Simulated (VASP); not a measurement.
# CsCaF3: what moves the LDA gap besides the functional

Aim: test what besides the functional moves the gap of CsCaF3. The starting structure is a computed structure from the Materials Project. Cell and atoms stay as given unless a step says otherwise.

Method: Kohn-Sham DFT with plane waves and PAW; LDA, in VASP 6.6.1.

**1. Set-up**

Symmetry: Pm-3m, No. 221, cubic system. Conventional cell: a = 4.521 Å, b = 4.521 Å, c = 4.521 Å, α = 90.00°, β = 90.00°, γ = 90.00°. Nearest to Cs lie 12 F at 3.20 Å. Nearest to Ca lie 6 F at 2.26 Å. F has 2 Ca at 2.26 Å and 4 Cs at 3.20 Å nearest. Farther neighbours and most contacts between anions are not listed.

**2. Reference bands**

INCAR

```
SYSTEM = CsCaF3
PREC = Accurate
ENCUT = 460
EDIFF = 1E-06
NELM = 100
ISMEAR = 0
SIGMA = 0.03
LREAL = .FALSE.
ALGO = Normal
GGA = CA
NBANDS = 35
LORBIT = 11
LWAVE = .FALSE.
LCHARG = .FALSE.
KPAR = 8
LASPH = .TRUE.
```

POSCAR

```
CsCaF3
1.0
    4.5205310300      0.0000000000      0.0000000000
    0.0000000000      4.5205310300      0.0000000000
    0.0000000000      0.0000000000      4.5205310300
Cs Ca F
1 1 3
Direct
    0.0000000000      0.0000000000      0.0000000000
    0.5000000000      0.5000000000      0.5000000000
    0.5000000000      0.5000000000      0.0000000000
    0.5000000000      0.0000000000      0.5000000000
    0.0000000000      0.5000000000      0.5000000000
```

KPOINTS

```
Automatic mesh
0
Gamma
6 6 6
0 0 0
```

KPOINTS_OPT

```
Line mode
8
Line-mode
Reciprocal
  0.00000000   0.00000000   0.00000000 GAMMA
  0.00000000   0.50000000   0.00000000 X

  0.00000000   0.50000000   0.00000000 X
  0.50000000   0.50000000   0.00000000 M

  0.50000000   0.50000000   0.00000000 M
  0.00000000   0.00000000   0.00000000 GAMMA

  0.00000000   0.00000000   0.00000000 GAMMA
  0.50000000   0.50000000   0.50000000 R

  0.50000000   0.50000000   0.50000000 R
  0.00000000   0.50000000   0.00000000 X

  0.50000000   0.50000000   0.00000000 M
  0.50000000   0.50000000   0.50000000 R
```

Potentials, in the order of the species: Cs_sv, Ca_sv and F (LDA family, release 64).

Launch:

```bash
$ mpirun -np 8 vasp_std
```

Output:

```text
[banner, memory and clock lines left out]
running    8 mpi-ranks, on    1 nodes
 distrk:  each k-point on    1 cores,    8 groups
 distr:  one band on    1 cores,    1 groups

 POSCAR found type information on POSCAR CsCaF
 POSCAR found :  3 types and       5 ions
|                                                                             |
|           W    W    AA    RRRRR   N    N  II  N    N   GGGG   !!!           |
|           W    W   A  A   R    R  NN   N  II  NN   N  G    G  !!!           |
|           W    W  A    A  R    R  N N  N  II  N N  N  G       !!!           |
|           W WW W  AAAAAA  RRRRR   N  N N  II  N  N N  G  GGG   !            |
|           WW  WW  A    A  R   R   N   NN  II  N   NN  G    G                |
|           W    W  A    A  R    R  N    N  II  N    N   GGGG   !!!           |
|                                                                             |
|     For optimal performance we recommend to set                             |
|       NCORE = 2 up to number-of-cores-per-socket                            |
|     NCORE specifies how many cores store one orbital (NPAR=cpu/NCORE).      |
|     This setting can greatly improve the performance of VASP for DFT.       |
|     The default, NCORE=1 might be grossly inefficient on modern             |
|     multi-core architectures or massively parallel machines. Do your        |
|     Unfortunately you need to use the default for GW and RPA                |
|     calculations (for HF NCORE is supported but not extensively tested      |
|     yet).                                                                   |
|                                                                             |

 LDA part: xc-table for (Slater(with rela. corr.)+CA(PZ))
 , standard interpolation
 POSCAR, INCAR and KPOINTS ok, starting setup
 FFT: planning ... GRIDC
 FFT: planning ... GRID_SOFT
 FFT: planning ... GRID
 WAVECAR not read
 entering main loop
       N       E                     dE             d eps       ncg     rms          rms(c)
DAV:   1     0.305794127163E+03    0.30579E+03   -0.19603E+04  1400   0.101E+03
DAV:   2    -0.996426536017E+01   -0.31576E+03   -0.30328E+03  1674   0.283E+02
DAV:   3    -0.298913527875E+02   -0.19927E+02   -0.19804E+02  1841   0.718E+01
DAV:   4    -0.306892650876E+02   -0.79791E+00   -0.79404E+00  2178   0.871E+00
DAV:   5    -0.306973591588E+02   -0.80941E-02   -0.80937E-02  1755   0.814E-01    0.960E+00
DAV:   6    -0.281080307247E+02    0.25893E+01   -0.68208E+00  1503   0.186E+01    0.356E+00
DAV:   7    -0.280223631748E+02    0.85668E-01   -0.95638E-01  1576   0.481E+00    0.225E+00
DAV:   8    -0.279304889579E+02    0.91874E-01   -0.17903E-01  1622   0.314E+00    0.595E-01
DAV:   9    -0.279213225001E+02    0.91665E-02   -0.36253E-02  1793   0.121E+00    0.183E-01
DAV:  10    -0.279213719882E+02   -0.49488E-04   -0.37520E-03  1601   0.399E-01    0.538E-02
DAV:  11    -0.279212391899E+02    0.13280E-03   -0.21183E-04  1749   0.102E-01    0.159E-02
DAV:  12    -0.279212401576E+02   -0.96770E-06   -0.95177E-05  1704   0.544E-02    0.157E-02
DAV:  13    -0.279212360856E+02    0.40720E-05   -0.11790E-05  1712   0.192E-02    0.536E-03
DAV:  14    -0.279212358822E+02    0.20343E-06   -0.10281E-06  1106   0.663E-03
   1 F= -.27921236E+02 E0= -.27921236E+02  d E =-.196413E-35
 Start KPOINTS_OPT (optional k-point list driver)
k-point batch [1-20\48]
       N       E                     dE             ncg
DAV:   1    -0.230635953154E+04   -0.16803E+05     1400
DAV:   2    -0.824991665360E+04   -0.59436E+04     1712
DAV:   3    -0.861873296884E+04   -0.36882E+03     1793
DAV:   4    -0.863419715451E+04   -0.15464E+02     2242
DAV:   5    -0.863431730918E+04   -0.12015E+00     1699
DAV:   6    -0.863431846911E+04   -0.11599E-02     1772
DAV:   7    -0.863431848687E+04   -0.17761E-04     1600
DAV:   8    -0.863431848744E+04   -0.56769E-06     1245
[...]
k-point batch [41-48\48]
       N       E                     dE             ncg
DAV:   1     0.124787899751E+05   -0.10379E+05      560
DAV:   2     0.100034494771E+05   -0.24753E+04      702
DAV:   3     0.984669127055E+04   -0.15676E+03      791
DAV:   4     0.984229478662E+04   -0.43965E+01      818
DAV:   5     0.984221494920E+04   -0.79837E-01      717
DAV:   6     0.984221388435E+04   -0.10648E-02      732
DAV:   7     0.984221387808E+04   -0.62687E-05      710
DAV:   8     0.984221387801E+04   -0.70053E-07      441
```

The job ended after 23 s (8 MPI ranks of AMD EPYC 7R43, shared host; peak memory 1.5 GiB; 2.6 min of CPU time).

The logs omit lines about the potential files and the build; timing stands in the text.

From OUTCAR (step 2):

```text
ion  position               nearest neighbor table
   1  0.000  0.000  0.000-
   2  0.500  0.500  0.500-   3 2.26   4 2.26   5 2.26   3 2.26   4 2.26   5 2.26
   3  0.500  0.500  0.000-   2 2.26   2 2.26
   4  0.500  0.000  0.500-   2 2.26   2 2.26
   5  0.000  0.500  0.500-   2 2.26   2 2.26

  LATTYP: Found a simple cubic cell.
 ALAT       =     4.5205310300

 Subroutine GETGRP returns: Found 48 space group operations
 (whereof 48 operations were pure point group operations)

The static configuration has the point symmetry O_h .

 Found     20 irreducible k-points:

   k-points           NKPTS =     20   k-points in BZ     NKDIM =     20   number of bands    NBANDS=     35

   dimension x,y,z NGX =    32 NGY =   32 NGZ =   32
   dimension x,y,z NGXF=    64 NGYF=   64 NGZF=   64

   ENCUT  =  460.0 eV  33.81 Ry    5.81 a.u.   7.91  7.91  7.91*2*pi/ulx,y,z

   NELECT =      40.0000    total number of electrons

 k-points in reciprocal lattice and weights: Automatic mesh
   0.00000000  0.00000000  0.00000000       0.005
   0.16666667  0.00000000  0.00000000       0.028
   0.33333333  0.00000000  0.00000000       0.028
   0.50000000  0.00000000  0.00000000       0.014
   0.16666667  0.16666667  0.00000000       0.056
   0.33333333  0.16666667  0.00000000       0.111
   0.50000000  0.16666667  0.00000000       0.056
   0.33333333  0.33333333  0.00000000       0.056
   0.50000000  0.33333333  0.00000000       0.056
[...]
0.50000000  0.50000000  0.33333333       0.028
   0.50000000  0.50000000  0.50000000       0.005

 average (electrostatic) potential at core
       1 -47.6994       2 -46.0252       3 -77.0992       4 -77.0992       5 -77.0992

 E-fermi :  -1.7704

 k-point     1 :       0.0000    0.0000    0.0000
  band No.  band energies     occupation
    ...
     16      -2.4224      2.00000
     17      -2.4224      2.00000
     18      -2.0513      2.00000
     19      -2.0513      2.00000
     20      -2.0513      2.00000
     21       4.7864      0.00000
     22       5.9474      0.00000
     23       5.9474      0.00000
     24       6.3418      0.00000
     25       6.3418      0.00000
    ...

 k-point     2 :       0.1667    0.0000    0.0000
  band No.  band energies     occupation
    ...
     16      -2.4556      2.00000
     17      -2.4556      2.00000
     18      -2.2632      2.00000
     19      -2.0981      2.00000
     20      -2.0981      2.00000
     21       5.2051      0.00000
     22       6.1607      0.00000
     23       6.3367      0.00000
     24       6.4395      0.00000
     25       6.5622      0.00000
    ...

 k-point     3 :       0.3333    0.0000    0.0000
  band No.  band energies     occupation
    ...
     16      -2.5468      2.00000
     17      -2.4566      2.00000
     18      -2.4566      2.00000
     19      -2.2053      2.00000
     20      -2.2053      2.00000
     21       6.0254      0.00000
     22       6.6482      0.00000
     23       6.6718      0.00000
     24       7.0862      0.00000
     25       7.0862      0.00000
    ...

  Total       -2.8148364     -2.8148364     -2.8148364      0.0000000      0.0000000     -0.0000000
  in kB      -48.8197307    -48.8197307    -48.8197307      0.0000000      0.0000000     -0.0000000
  external PRESSURE =     -48.8197307 kB  Pullay stress =       0.0000000 kB

  energy-cutoff  :      460.00
  volume of cell :       92.38
      direct lattice vectors                 reciprocal lattice vectors
     4.520531030  0.000000000  0.000000000     0.221212949  0.000000000  0.000000000
     0.000000000  4.520531030  0.000000000     0.000000000  0.221212949  0.000000000
     0.000000000  0.000000000  4.520531030     0.000000000  0.000000000  0.221212949

 POSITION                                       TOTAL-FORCE (eV/Angst)
 -----------------------------------------------------------------------------------
      0.00000      0.00000      0.00000         0.000000      0.000000      0.000000
      2.26027      2.26027      2.26027         0.000000      0.000000      0.000000
      2.26027      2.26027      0.00000         0.000000      0.000000      0.000000
      2.26027      0.00000      2.26027         0.000000      0.000000      0.000000
      0.00000      2.26027      2.26027         0.000000      0.000000      0.000000
 -----------------------------------------------------------------------------------
    total drift:                                0.000000     -0.000000     -0.000000

  FREE ENERGIE OF THE ION-ELECTRON SYSTEM (eV)
  ---------------------------------------------------
  free  energy   TOTEN  =       -27.9212358822 eV

  energy  without entropy=      -27.9212358822  energy(sigma->0) =      -27.92123588

 total charge
# of ion       s       p       d       tot
------------------------------------------
    1        1.830   4.689   0.031   6.551
    2        2.028   5.871   0.261   8.160
    3        1.734   4.343   0.000   6.077
    4        1.734   4.343   0.000   6.077
    5        1.734   4.343   0.000   6.077
--------------------------------------------------
tot          9.061  23.590   0.292  32.943

[... 3 further parts left out ...]
```

At this level the cell is under a tension of 4.9 GPa, so at these settings it is away from equilibrium.

The reference gap is 6.815 eV.

**3. Bands with cell and atoms relaxed by LDA**

Against step 2 the input has another starting structure. The cell comes from a relaxation at this level, not shown (86.15 Å³).

INCAR is that of step 2.

POSCAR: that of step 2 with these lines changed.

```diff
@@ -2,5 +2,5 @@
 1.0
-    4.5205310300      0.0000000000      0.0000000000
-    0.0000000000      4.5205310300      0.0000000000
-    0.0000000000      0.0000000000      4.5205310300
+    4.4165538300      0.0000000000      0.0000000000
+    0.0000000000      4.4165538300      0.0000000000
+    0.0000000000      0.0000000000      4.4165538300
 Cs Ca F
```

KPOINTS is that of step 2.

KPOINTS_OPT is that of step 2.

Launch:

```bash
$ mpirun -np 8 vasp_std
```

Output:

```text
[banner, memory and clock lines left out]
running    8 mpi-ranks, on    1 nodes
[...]
[... a notice as in an earlier step ...]

 LDA part: xc-table for (Slater(with rela. corr.)+CA(PZ))
 , standard interpolation
 POSCAR, INCAR and KPOINTS ok, starting setup
[...]
entering main loop
       N       E                     dE             d eps       ncg     rms          rms(c)
DAV:   1     0.298822286434E+03    0.29882E+03   -0.20031E+04  1400   0.103E+03
DAV:   2    -0.113928844584E+02   -0.31022E+03   -0.29955E+03  1695   0.285E+02
DAV:   3    -0.299786777628E+02   -0.18586E+02   -0.18467E+02  1841   0.692E+01
DAV:   4    -0.307885517230E+02   -0.80987E+00   -0.80718E+00  2187   0.910E+00
[...]
DAV:  11    -0.279948092898E+02    0.84216E-04   -0.15383E-04  1681   0.870E-02    0.148E-02
DAV:  12    -0.279948054080E+02    0.38818E-05   -0.44408E-05  1793   0.428E-02    0.718E-03
DAV:  13    -0.279948050249E+02    0.38306E-06   -0.55885E-06  1645   0.136E-02
   1 F= -.27994805E+02 E0= -.27994805E+02  d E =-.766845E-15
 Start KPOINTS_OPT (optional k-point list driver)
k-point batch [1-20\48]
       N       E                     dE             ncg
DAV:   1    -0.186401388692E+04   -0.17086E+05     1400
DAV:   2    -0.792880266078E+04   -0.60648E+04     1671
DAV:   3    -0.830664311547E+04   -0.37784E+03     1797
DAV:   4    -0.832301385746E+04   -0.16371E+02     2309
DAV:   5    -0.832312868900E+04   -0.11483E+00     1676
DAV:   6    -0.832313065115E+04   -0.19621E-02     1884
DAV:   7    -0.832313067874E+04   -0.27592E-04     1527
DAV:   8    -0.832313067927E+04   -0.52847E-06     1231
[...]
k-point batch [41-48\48]
       N       E                     dE             ncg
DAV:   1     0.124118850710E+05   -0.10206E+05      560
DAV:   2     0.992645749443E+04   -0.24854E+04      681
DAV:   3     0.976513761275E+04   -0.16132E+03      761
DAV:   4     0.975789496487E+04   -0.72426E+01      887
DAV:   5     0.975783350951E+04   -0.61455E-01      701
DAV:   6     0.975783283653E+04   -0.67298E-03      703
DAV:   7     0.975783282743E+04   -0.90965E-05      718
DAV:   8     0.975783282726E+04   -0.17396E-06      447
```

Run time: 28 s. Hardware: 8 MPI ranks; peak memory 1.5 GiB.

OUTCAR, selected parts (step 3):

```text
  Total       -0.5805803     -0.5805803     -0.5805803      0.0000000      0.0000000     -0.0000000
  in kB      -10.7974781    -10.7974781    -10.7974781      0.0000000      0.0000000     -0.0000000
  external PRESSURE =     -10.7974781 kB  Pullay stress =       0.0000000 kB

 POSITION                                       TOTAL-FORCE (eV/Angst)
 -----------------------------------------------------------------------------------
      0.00000      0.00000      0.00000         0.000000      0.000000      0.000000
      2.20828      2.20828      2.20828         0.000000      0.000000      0.000000
      2.20828      2.20828      0.00000         0.000000      0.000000      0.000000
      2.20828      0.00000      2.20828         0.000000      0.000000      0.000000
      0.00000      2.20828      2.20828         0.000000      0.000000      0.000000
 -----------------------------------------------------------------------------------
    total drift:                                0.000000     -0.000000     -0.000000

  FREE ENERGIE OF THE ION-ELECTRON SYSTEM (eV)
  ---------------------------------------------------
  free  energy   TOTEN  =       -27.9948050249 eV

  energy  without entropy=      -27.9948050249  energy(sigma->0) =      -27.99480502

[... 1 part as in an earlier step ...]

[... 2 further parts left out ...]
[key lines of the parts left out:]
E-fermi :  -1.5415
```

With cell and atoms relaxed by LDA the gap is 7.258 eV, +0.443 eV from the reference.

**4. Bands with an 8×8×8 mesh**

Against step 2 the input has an 8×8×8 mesh.

INCAR is that of step 3.

POSCAR: that of step 3 with these lines changed.

```diff
@@ -2,5 +2,5 @@
 1.0
-    4.4165538300      0.0000000000      0.0000000000
-    0.0000000000      4.4165538300      0.0000000000
-    0.0000000000      0.0000000000      4.4165538300
+    4.5205310300      0.0000000000      0.0000000000
+    0.0000000000      4.5205310300      0.0000000000
+    0.0000000000      0.0000000000      4.5205310300
 Cs Ca F
```

KPOINTS

```
Automatic mesh
0
Gamma
8 8 8
0 0 0
```

KPOINTS_OPT is that of step 3.

Launch:

```bash
$ mpirun -np 8 vasp_std
```

Output:

```text
[... set-up lines as in an earlier step ...]
 entering main loop
       N       E                     dE             d eps       ncg     rms          rms(c)
DAV:   1     0.302338147182E+03    0.30234E+03   -0.19662E+04  2450   0.101E+03
DAV:   2    -0.105339356170E+02   -0.31287E+03   -0.30067E+03  2968   0.283E+02
DAV:   3    -0.299222270851E+02   -0.19388E+02   -0.19259E+02  3273   0.698E+01
DAV:   4    -0.306911421556E+02   -0.76892E+00   -0.76606E+00  3879   0.886E+00
[...]
DAV:  12    -0.279214634426E+02   -0.64129E-06   -0.94522E-05  2997   0.548E-02    0.159E-02
DAV:  13    -0.279214593954E+02    0.40472E-05   -0.11690E-05  2984   0.192E-02    0.561E-03
DAV:  14    -0.279214591934E+02    0.20203E-06   -0.93758E-07  1885   0.642E-03
   1 F= -.27921459E+02 E0= -.27921459E+02  d E =-.560725E-18
 Start KPOINTS_OPT (optional k-point list driver)
k-point batch [1-35\48]
       N       E                     dE             ncg
DAV:   1    -0.379171306860E+04   -0.28299E+05     2450
DAV:   2    -0.144000564862E+05   -0.10608E+05     2941
DAV:   3    -0.150802536185E+05   -0.68020E+03     3261
DAV:   4    -0.151056085372E+05   -0.25355E+02     3861
DAV:   5    -0.151058699642E+05   -0.26143E+00     2997
DAV:   6    -0.151058755469E+05   -0.55826E-02     3116
DAV:   7    -0.151058756021E+05   -0.55227E-04     2823
DAV:   8    -0.151058756033E+05   -0.12180E-05     2246
DAV:   9    -0.151058756034E+05   -0.72579E-07     1675
k-point batch [36-48\48]
       N       E                     dE             ncg
DAV:   1     0.162582794333E+05   -0.15531E+05      910
DAV:   2     0.123226796766E+05   -0.39356E+04     1105
DAV:   3     0.120705228865E+05   -0.25216E+03     1240
DAV:   4     0.120607443319E+05   -0.97786E+01     1379
DAV:   5     0.120606486707E+05   -0.95661E-01     1142
DAV:   6     0.120606476212E+05   -0.10495E-02     1131
DAV:   7     0.120606476119E+05   -0.92973E-05     1146
DAV:   8     0.120606476116E+05   -0.22569E-06      816
```

It took 36 s on 8 MPI ranks; peak memory 2 GiB.

From OUTCAR (step 4):

```text
  Total       -2.8154302     -2.8154302     -2.8154302     -0.0000000      0.0000000     -0.0000000
  in kB      -48.8300285    -48.8300285    -48.8300285     -0.0000000      0.0000000     -0.0000000
  external PRESSURE =     -48.8300285 kB  Pullay stress =       0.0000000 kB

  FREE ENERGIE OF THE ION-ELECTRON SYSTEM (eV)
  ---------------------------------------------------
  free  energy   TOTEN  =       -27.9214591934 eV

  energy  without entropy=      -27.9214591934  energy(sigma->0) =      -27.92145919

[... 2 parts as in an earlier step ...]

[... 2 further parts left out ...]
[key lines of the parts left out:]
E-fermi :  -1.8551
```

With an 8×8×8 mesh the gap is 6.815 eV, +0.000 eV from the reference.

**5. All runs side by side**

```
                          run  gap (eV)  change (eV)  core minutes
                    reference     6.815            -          3.07
cell and atoms relaxed by LDA     7.258        0.443          3.73
                an 8×8×8 mesh     6.815          0.0           4.8
```

Core minutes are wall time times ranks of the run shown, on a shared host.

**6. What came out**

| Quantity | Value |
| --- | --- |
| reference gap | 6.815 eV |
| gap with cell and atoms relaxed by LDA | 7.258 eV |
| gap with an 8×8×8 mesh | 6.815 eV |

In words: Among the runs that read a gap along the path, the one with cell and atoms relaxed by LDA moves it most, by +0.443 eV. On finer settings it changes by +0.000 eV with an 8×8×8 mesh. The functional's own error isn't tested here. Further runs on this material are not shown.

[Lines on the potential files, build, host, timing and source positions are cut from VASP's logs without a mark.]

[Logs are printed without paths, hosts, clocks, repeated set-up lines and the standing remarks that a program may print on its own settings, such as how far it seeks lower states.]

[Hosts, paths, dates, database ids (printed as entryN), source tags and the programs' standing remarks are cut or masked in the printed files.]
